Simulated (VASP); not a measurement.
# La3Mg (Pm-3m) in VASP: further runs

La3Mg is run at these levels: PBEsol; tasks: single point.

All numbers are computed with VASP 6.6.1; they aren't measurements. Logs are shortened: lines on timing, memory, paths and dates and some standing lists are left out, and cuts for length are marked.

### 1 The cell of the first run

Symmetry: Pm-3m, No. 221, cubic system. The conventional cell has a = 5.139 Å, b = 5.139 Å, c = 5.139 Å, α = 90.00°, β = 90.00°, γ = 90.00°. La (site symmetry 4/mmm) has 8 La at 3.63 Å and 4 Mg at 3.63 Å within 4.8 Å. Within 4.8 Å of Mg (site symmetry m-3m) lie 12 La at 3.63 Å.

### 2 Single point, PBEsol

File INCAR:

```
SYSTEM = La3Mg
PREC     = Accurate       ! precision mode
ENCUT    = 520            ! plane-wave cutoff, eV
EDIFF    = 1E-7           ! SCF threshold, eV
ISMEAR   = 0              ! smearing method
SIGMA    = 0.25           ! smearing width, eV
LREAL    = .FALSE.        ! projectors in reciprocal space
LASPH    = .TRUE.         ! aspherical terms in the spheres
NELM     = 80             ! most SCF steps
ALGO     = Normal         ! electronic algorithm
ISIF     = 2              ! what is computed and relaxed
LWAVE    = .FALSE.        ! write WAVECAR
LCHARG   = .TRUE.         ! write CHGCAR
GGA      = PS             ! functional
LELF     = .TRUE.         ! ELF
LVHAR    = .TRUE.       
NBANDS   = 26             ! bands
```

File KPOINTS:

```
regular mesh
0
G
  5 5 5
  0 0 0
```

File POSCAR:

```
La3Mg
1.0
    5.1390950000      0.0000000000      0.0000000000
    0.0000000000      5.1390950000      0.0000000000
    0.0000000000      0.0000000000      5.1390950000
La Mg
3 1
Direct
    0.5000000000      0.5000000000      0.0000000000
    0.5000000000      0.0000000000      0.5000000000
    0.0000000000      0.5000000000      0.5000000000
    0.0000000000      0.0000000000      0.0000000000
```

Potentials or basis: VASP PAW PBE potentials, release 64 (La, Mg).

The run is started by

```
cat potpaw_PBE.64/La/POTCAR potpaw_PBE.64/Mg/POTCAR > POTCAR
mpirun -np 1 vasp_std > vasp.out
```

OUTCAR:

```text
SYSTEM = La3Mg
   PREC = Accurate
   ENCUT = 520
   EDIFF = 1E-7
   ISMEAR = 0
   LREAL = .FALSE.
   LASPH = .TRUE.
   NELM = 80
   ISIF = 2
   GGA = PS

 ion  position               nearest neighbor table
   1  0.500  0.500  0.000-   2 3.63   3 3.63   4 3.63   2 3.63   3 3.63   2 3.63   4 3.63   2 3.63
                             3 3.63   4 3.63   3 3.63   4 3.63
   2  0.500  0.000  0.500-   1 3.63   3 3.63   4 3.63   1 3.63   4 3.63   1 3.63   3 3.63   1 3.63
                             3 3.63   4 3.63   4 3.63   3 3.63
   3  0.000  0.500  0.500-   1 3.63   2 3.63   4 3.63   1 3.63   4 3.63   2 3.63   4 3.63   4 3.63
                             1 3.63   2 3.63   1 3.63   2 3.63
   4  0.000  0.000  0.000-   1 3.63   2 3.63   3 3.63   2 3.63   3 3.63   1 3.63   3 3.63   3 3.63
                             1 3.63   2 3.63   2 3.63   1 3.63

  LATTYP: Found a simple cubic cell.
 ALAT       =     5.1390950000

  Lattice vectors:

 A1 = (   5.1390950000,   0.0000000000,   0.0000000000)
 A2 = (   0.0000000000,   5.1390950000,   0.0000000000)
 A3 = (   0.0000000000,   0.0000000000,   5.1390950000)

Analysis of symmetry for initial positions (statically):
=====================================================================
 Subroutine PRICEL returns:
 Original cell was already a primitive cell.

 Routine SETGRP: Setting up the symmetry group for a
 simple cubic supercell.

 Subroutine GETGRP returns: Found 48 space group operations
 (whereof 48 operations were pure point group operations)
 out of a pool of 48 trial point group operations.

The static configuration has the point symmetry O_h .

Analysis of symmetry for dynamics (positions and initial velocities):
=====================================================================
 Subroutine PRICEL returns:
 Original cell was already a primitive cell.

 Routine SETGRP: Setting up the symmetry group for a
 simple cubic supercell.

 Subroutine GETGRP returns: Found 48 space group operations
 (whereof 48 operations were pure point group operations)
 out of a pool of 48 trial point group operations.

The dynamic configuration has the point symmetry O_h .

 Subroutine INISYM returns: Found 48 space group operations
 (whereof 48 operations are pure point group operations),
 and found     1 'primitive' translations

----------------------------------------------------------------------------------------

                                     Primitive cell

  volume of cell :     135.7250

  direct lattice vectors                    reciprocal lattice vectors
     5.139095000  0.000000000  0.000000000     0.194586790  0.000000000  0.000000000
[... 80 lines left out ...]
   NFREE  =      0    steps in history (QN), initial steepest desc. (CG)
   ISIF   =      2    stress and relaxation
   ISYM   =      2    0-nonsym 1-usesym 2-fastsym
   POTIM  = 0.5000    time-step for ionic-motion
   TEBEG  =    0.0;   TEEND  =   0.0 temperature during run
   PSTRESS=    0.0 pullay stress
   NELECT =      35.0000    total number of electrons
   NUPDOWN=      -1.0000    fix difference up-down
   EMIN   =  10.00;   EMAX   =-10.00  energy-range for DOS
   EFERMI =   0.00;   METHOD = LEGACY
   ISMEAR =     0;   SIGMA  =   0.25  broadening in eV -4-tet -1-fermi 0-gaus
   EFERMI_NEDOS =   21; number of points for ismear=-14 and -15
   IALGO  =     38    algorithm
   IMIX   =      4    mixing-type and parameters
     AMIX     =   0.40;   BMIX     =  1.00
     AMIX_MAG =   1.60;   BMIX_MAG =  1.00
  volume/ion in A,a.u.               =      33.93       228.98
  Fermi-wavevector in a.u.,A,eV,Ry     =   1.042024  1.969139 14.773384  1.085813
  Thomas-Fermi vector in A             =   2.176670
   LORBIT       =      0    0 simple, 1 ext, 2 COOP (PROOUT), +10 PAW based schemes
   GGA     = PS    functional components
   LHFCALC =     F    Hartree Fock is set to
   AEXX    =    0.0000 exact exchange contribution
   IVDW    =     0    specifies the selected vdW correction
   LEPSILON=     F    determine dielectric tensor
   LRPA    =     F    only Hartree local field effects (RPA)
 non-spin polarized calculation
 Gauss-broadening in eV      SIGMA  =   0.25
  energy-cutoff  :      520.00
  volume of cell :      135.73
 maximum number of plane-waves:      3743
 NGX is ok and might be reduce to    40
   NGX = 19   NGY = 19   NGZ = 19

 number of electron      35.0000004 magnetization

 Free energy of the ion-electron system (eV)
  ---------------------------------------------------
  ext. energy  EPLUGINS =         0.00000000
  ---------------------------------------------------
  free energy    TOTEN  =       -17.86549664 eV

  energy without entropy =      -17.66974406  energy(sigma->0) =      -17.76762035

 E-fermi :   6.6293     XC(G=0):  -9.4366

 val. band max:        6.5309355738   @ k =   0.4000   0.2000   0.0000
 cond. band min:       6.7179497213   @ k =   0.4000   0.2000   0.2000
 fundamental gap:      0.1870141475
 Fermi energy:         6.6292656170

 k-point     1 :       0.0000    0.0000    0.0000
  band No.  band energies     occupation
      1     -26.1875      2.00000
      2     -25.9131      2.00000
      3     -25.9131      2.00000
      4     -10.3504      2.00000
      5     -10.3504      2.00000
      6     -10.3504      2.00000
[... 279 lines left out ...]
     25       8.4524      0.00000
     26       8.4569      0.00000

------------------------ aborting loop because EDIFF is reached ----------------------------------------

  FORCE on cell =-STRESS in cart. coord.  units (eV):
  Direction    XX          YY          ZZ          XY          YZ          ZX
  --------------------------------------------------------------------------------------
  -------------------------------------------------------------------------------------
  Total       -1.6610251     -1.6610251     -1.6610251     -0.0000000      0.0000000     -0.0000000
  in kB      -19.6077086    -19.6077086    -19.6077086     -0.0000000      0.0000000     -0.0000000
  external PRESSURE =     -19.6077086 kB  Pullay stress =       0.0000000 kB

 VOLUME and BASIS-vectors are now :
 -----------------------------------------------------------------------------
  energy-cutoff  :      520.00
  volume of cell :      135.73
      direct lattice vectors                 reciprocal lattice vectors
     5.139095000  0.000000000  0.000000000     0.194586790  0.000000000  0.000000000
     0.000000000  5.139095000  0.000000000     0.000000000  0.194586790  0.000000000
     0.000000000  0.000000000  5.139095000     0.000000000  0.000000000  0.194586790

 POSITION                                       TOTAL-FORCE (eV/Angst)
 -----------------------------------------------------------------------------------
      2.56955      2.56955      0.00000         0.000000      0.000000      0.000000
      2.56955      0.00000      2.56955         0.000000      0.000000      0.000000
      0.00000      2.56955      2.56955         0.000000      0.000000      0.000000
      0.00000      0.00000      0.00000         0.000000      0.000000      0.000000
 -----------------------------------------------------------------------------------
    total drift:                                0.000000     -0.000000     -0.000000

  FREE ENERGIE OF THE ION-ELECTRON SYSTEM (eV)
  ---------------------------------------------------
  free  energy   TOTEN  =       -17.8654966442 eV

  energy  without entropy=      -17.6697440605  energy(sigma->0) =      -17.76762035
```

OSZICAR:

```text
N       E                     dE             d eps       ncg     rms          rms(c)
DAV:   1     0.440820342274E+03    0.44082E+03   -0.12169E+04   520   0.173E+03
DAV:   2     0.566979498336E+02   -0.38412E+03   -0.37601E+03   816   0.348E+02
DAV:   3    -0.938977598781E+01   -0.66088E+02   -0.64656E+02   818   0.188E+02
DAV:   4    -0.170312322560E+02   -0.76415E+01   -0.72441E+01  1038   0.688E+01
DAV:   5    -0.181675949560E+02   -0.11364E+01   -0.11220E+01  1024   0.255E+01    0.440E+00
DAV:   6    -0.178944885188E+02    0.27311E+00   -0.22686E+00   968   0.100E+01    0.216E+00
DAV:   7    -0.178695127299E+02    0.24976E-01   -0.42251E-01   992   0.467E+00    0.833E-01
DAV:   8    -0.178657398373E+02    0.37729E-02   -0.72433E-02  1000   0.219E+00    0.146E-01
DAV:   9    -0.178652727810E+02    0.46706E-03   -0.13754E-02   992   0.883E-01    0.111E-01
DAV:  10    -0.178655050082E+02   -0.23223E-03   -0.26852E-03  1016   0.457E-01    0.417E-02
DAV:  11    -0.178654542716E+02    0.50737E-04   -0.63782E-04   968   0.184E-01    0.284E-02
DAV:  12    -0.178654819560E+02   -0.27684E-04   -0.20444E-04   984   0.927E-02    0.167E-02
DAV:  13    -0.178654935727E+02   -0.11617E-04   -0.60867E-05  1040   0.532E-02    0.897E-03
DAV:  14    -0.178654958588E+02   -0.22861E-05   -0.21679E-05  1016   0.371E-02    0.240E-03
DAV:  15    -0.178654962584E+02   -0.39960E-06   -0.24957E-06  1016   0.131E-02    0.201E-03
DAV:  16    -0.178654966483E+02   -0.38990E-06   -0.17456E-06   968   0.917E-03    0.376E-04
DAV:  17    -0.178654966442E+02    0.41014E-08   -0.12549E-07   648   0.378E-03
   1 F= -.17865497E+02 E0= -.17767620E+02  d E =-.195753E+00
```

It took 2.1 min on 1 thread of Intel Xeon 8259CL, shared host; peak memory 0.26 GiB.

Results:

- Free energy: -17.8655 eV
- Pressure: -2.0 GPa
- Band gap on the k mesh: zero (an odd number of electrons rules out a gap without spin polarisation)

Caveat: the PAW data sets were made with another functional, which shifts forces and pressure a little; spin-orbit coupling is left out, which moves the levels of the heavy elements.

### 3 Single point, PBEsol

File INCAR:

```
SYSTEM = La3Mg
PREC = Accurate ; ENCUT = 520
EDIFF = 1E-7 ; ISMEAR = 0
SIGMA = 0.15 ; LREAL = .FALSE.
LASPH = .TRUE. ; NELM = 80
ALGO = Normal ; ISIF = 2
LWAVE = .FALSE. ; LCHARG = .FALSE.
GGA = PS ; NBANDS = 26
```

KPOINTS is that of step 2.

POSCAR is that of step 2.

Potentials or basis: VASP PAW PBE potentials, release 64 (La, Mg).

The run is started by

```
cat potpaw_PBE.64/La/POTCAR potpaw_PBE.64/Mg/POTCAR > POTCAR
mpirun -np 1 vasp_std > vasp.out
```

Wall time 1.9 min (1 thread of Intel Xeon 8259CL, shared host); peak memory 0.26 GiB.

Results (log left out):

```
Free energy            : -17.8028 eV
Pressure               : -2.1 GPa
Band gap on the k mesh : zero (an odd number of electrons rules out a gap without spin polarisation)
```

Levels at points of the mesh, in eV from the Fermi level:
```csv
k point,band 15,band 16,band 17,band 18,band 19,band 20,band 21,band 22
"(0.00, 0.00, 0.00)",-1.01,-1.01,-0.83,-0.83,-0.83,1.34,1.34,1.34
```

Caveat: the PAW data sets were made with another functional, which shifts forces and pressure a little; spin-orbit coupling is left out, which moves the levels of the heavy elements.

### 4 Single point, PBEsol

File INCAR:

```
  PREC = Accurate
  ENCUT = 520
  EDIFF = 1E-6
  ISMEAR = 0
  SIGMA = 0.1
  LREAL = F
  LASPH = T
  NELM = 80
  ALGO = Normal
  ISIF = 2
  LWAVE = F
  LCHARG = F
  GGA = PS
  NBANDS = 26
```

File KPOINTS:

```
Automatic mesh
0
Gamma
  5 5 5
```

POSCAR is that of step 3.

Potentials or basis: VASP PAW PBE potentials, release 64 (La, Mg).

The run is started by

```
cat potpaw_PBE.64/La/POTCAR potpaw_PBE.64/Mg/POTCAR > POTCAR
mpirun -np 1 vasp_std > vasp.out
```

OUTCAR:

```text
PREC = Accurate
   ENCUT = 520
   EDIFF = 1E-6
   ISMEAR = 0
   LREAL = F
   LASPH = T
   NELM = 80
   ISIF = 2
   GGA = PS

 ion  position               nearest neighbor table
   1  0.500  0.500  0.000-   2 3.63   3 3.63   4 3.63   2 3.63   3 3.63   2 3.63   4 3.63   2 3.63
                             3 3.63   4 3.63   3 3.63   4 3.63
   2  0.500  0.000  0.500-   1 3.63   3 3.63   4 3.63   1 3.63   4 3.63   1 3.63   3 3.63   1 3.63
                             3 3.63   4 3.63   4 3.63   3 3.63
   3  0.000  0.500  0.500-   1 3.63   2 3.63   4 3.63   1 3.63   4 3.63   2 3.63   4 3.63   4 3.63
                             1 3.63   2 3.63   1 3.63   2 3.63
   4  0.000  0.000  0.000-   1 3.63   2 3.63   3 3.63   2 3.63   3 3.63   1 3.63   3 3.63   3 3.63
                             1 3.63   2 3.63   2 3.63   1 3.63

  LATTYP: Found a simple cubic cell.
 ALAT       =     5.1390950000

  Lattice vectors:

 A1 = (   5.1390950000,   0.0000000000,   0.0000000000)
 A2 = (   0.0000000000,   5.1390950000,   0.0000000000)
 A3 = (   0.0000000000,   0.0000000000,   5.1390950000)

Analysis of symmetry for initial positions (statically):
=====================================================================
 Subroutine PRICEL returns:
[... 164 lines left out ...]
 cond. band min:       6.7193647100   @ k =   0.4000   0.2000   0.2000
 fundamental gap:      0.1789043191
 Fermi energy:         6.6660453713

 k-point     1 :       0.0000    0.0000    0.0000
  band No.  band energies     occupation
      1     -26.1801      2.00000
      2     -25.9059      2.00000
      3     -25.9059      2.00000
      4     -10.3401      2.00000
      5     -10.3401      2.00000
      6     -10.3401      2.00000
[... 279 lines left out ...]
     25       8.4565      0.00000
     26       8.4628      0.00000

------------------------ aborting loop because EDIFF is reached ----------------------------------------

  FORCE on cell =-STRESS in cart. coord.  units (eV):
  Direction    XX          YY          ZZ          XY          YZ          ZX
  --------------------------------------------------------------------------------------
  -------------------------------------------------------------------------------------
  Total       -1.8371521     -1.8371521     -1.8371521     -0.0000000      0.0000000     -0.0000000
  in kB      -21.6868146    -21.6868146    -21.6868146     -0.0000000      0.0000000     -0.0000000
  external PRESSURE =     -21.6868146 kB  Pullay stress =       0.0000000 kB

 VOLUME and BASIS-vectors are now :
 -----------------------------------------------------------------------------
  energy-cutoff  :      520.00
  volume of cell :      135.73
      direct lattice vectors                 reciprocal lattice vectors
     5.139095000  0.000000000  0.000000000     0.194586790  0.000000000  0.000000000
     0.000000000  5.139095000  0.000000000     0.000000000  0.194586790  0.000000000
     0.000000000  0.000000000  5.139095000     0.000000000  0.000000000  0.194586790

 POSITION                                       TOTAL-FORCE (eV/Angst)
 -----------------------------------------------------------------------------------
      2.56955      2.56955      0.00000         0.000000      0.000000      0.000000
      2.56955      0.00000      2.56955         0.000000      0.000000      0.000000
      0.00000      2.56955      2.56955         0.000000      0.000000      0.000000
      0.00000      0.00000      0.00000         0.000000      0.000000      0.000000
 -----------------------------------------------------------------------------------
    total drift:                                0.000000     -0.000000     -0.000000

  FREE ENERGIE OF THE ION-ELECTRON SYSTEM (eV)
  ---------------------------------------------------
  free  energy   TOTEN  =       -17.7848819409 eV

  energy  without entropy=      -17.7591206706  energy(sigma->0) =      -17.77200131
```

OSZICAR:

```text
N       E                     dE             d eps       ncg     rms          rms(c)
DAV:   1     0.440993354636E+03    0.44099E+03   -0.12169E+04   520   0.173E+03
DAV:   2     0.568692533873E+02   -0.38412E+03   -0.37611E+03   816   0.348E+02
DAV:   3    -0.932550953268E+01   -0.66195E+02   -0.65042E+02   818   0.188E+02
DAV:   4    -0.169709552673E+02   -0.76454E+01   -0.71900E+01  1038   0.687E+01
DAV:   5    -0.181025410379E+02   -0.11316E+01   -0.11181E+01  1024   0.255E+01    0.442E+00
DAV:   6    -0.178241126644E+02    0.27843E+00   -0.22299E+00   968   0.997E+00    0.220E+00
DAV:   7    -0.177875994583E+02    0.36513E-01   -0.50962E-01   976   0.484E+00    0.750E-01
DAV:   8    -0.177888296100E+02   -0.12302E-02   -0.12628E-01   976   0.257E+00    0.234E-01
DAV:   9    -0.177847837223E+02    0.40459E-02   -0.23627E-02   976   0.110E+00    0.130E-01
DAV:  10    -0.177849456275E+02   -0.16191E-03   -0.51166E-03  1008   0.596E-01    0.643E-02
DAV:  11    -0.177848386810E+02    0.10695E-03   -0.64214E-04   960   0.190E-01    0.222E-02
DAV:  12    -0.177848646234E+02   -0.25942E-04   -0.22197E-04  1032   0.984E-02    0.177E-02
DAV:  13    -0.177848750806E+02   -0.10457E-04   -0.36669E-05  1024   0.421E-02    0.135E-02
DAV:  14    -0.177848806681E+02   -0.55875E-05   -0.31156E-05   976   0.376E-02    0.422E-03
DAV:  15    -0.177848816934E+02   -0.10254E-05   -0.73377E-06   936   0.182E-02    0.113E-03
DAV:  16    -0.177848819409E+02   -0.24743E-06   -0.23591E-06   656   0.118E-02
   1 F= -.17784882E+02 E0= -.17772001E+02  d E =-.257613E-01
```

stdout:

```text
POSCAR found type information on POSCAR LaMg
 POSCAR found :  2 types and       4 ions
 scaLAPACK will be used
 -----------------------------------------------------------------------------
|                                                                             |
|                                                                             |
|     You enforced a specific xc type in the INCAR file but a different       |
|     I HOPE YOU KNOW WHAT YOU ARE DOING!                                     |
|                                                                             |
 -----------------------------------------------------------------------------

 LDA part: xc-table for (Slater+PW92), standard interpolation
 POSCAR, INCAR and KPOINTS ok, starting setup
 FFT: planning ... GRIDC
 FFT: planning ... GRID_SOFT
 FFT: planning ... GRID
 WAVECAR not read
 entering main loop
```

It took 98 s on 1 thread of Intel Xeon 8259CL, shared host; peak memory 0.26 GiB.

What came out:

| Property | Result |
| --- | --- |
| Free energy | -17.7849 eV |
| Pressure | -2.2 GPa |
| Band gap on the k mesh | zero (an odd number of electrons rules out a gap without spin polarisation) |

Levels at points of the mesh, in eV from the Fermi level:
| k point | band 14 | band 15 | band 16 | band 17 | band 18 | band 19 | band 20 | band 21 | band 22 | band 23 |
| --- | --- | --- | --- | --- | --- | --- | --- | --- | --- | --- |
| (0.00, 0.00, 0.00) | -2.43 | -1.03 | -1.03 | -0.84 | -0.84 | -0.84 | 1.33 | 1.33 | 1.33 | 1.50 |

Caveat: the PAW data sets were made with another functional, which shifts forces and pressure a little; spin-orbit coupling is left out, which moves the levels of the heavy elements.

(Continued in part 2 of 2.)
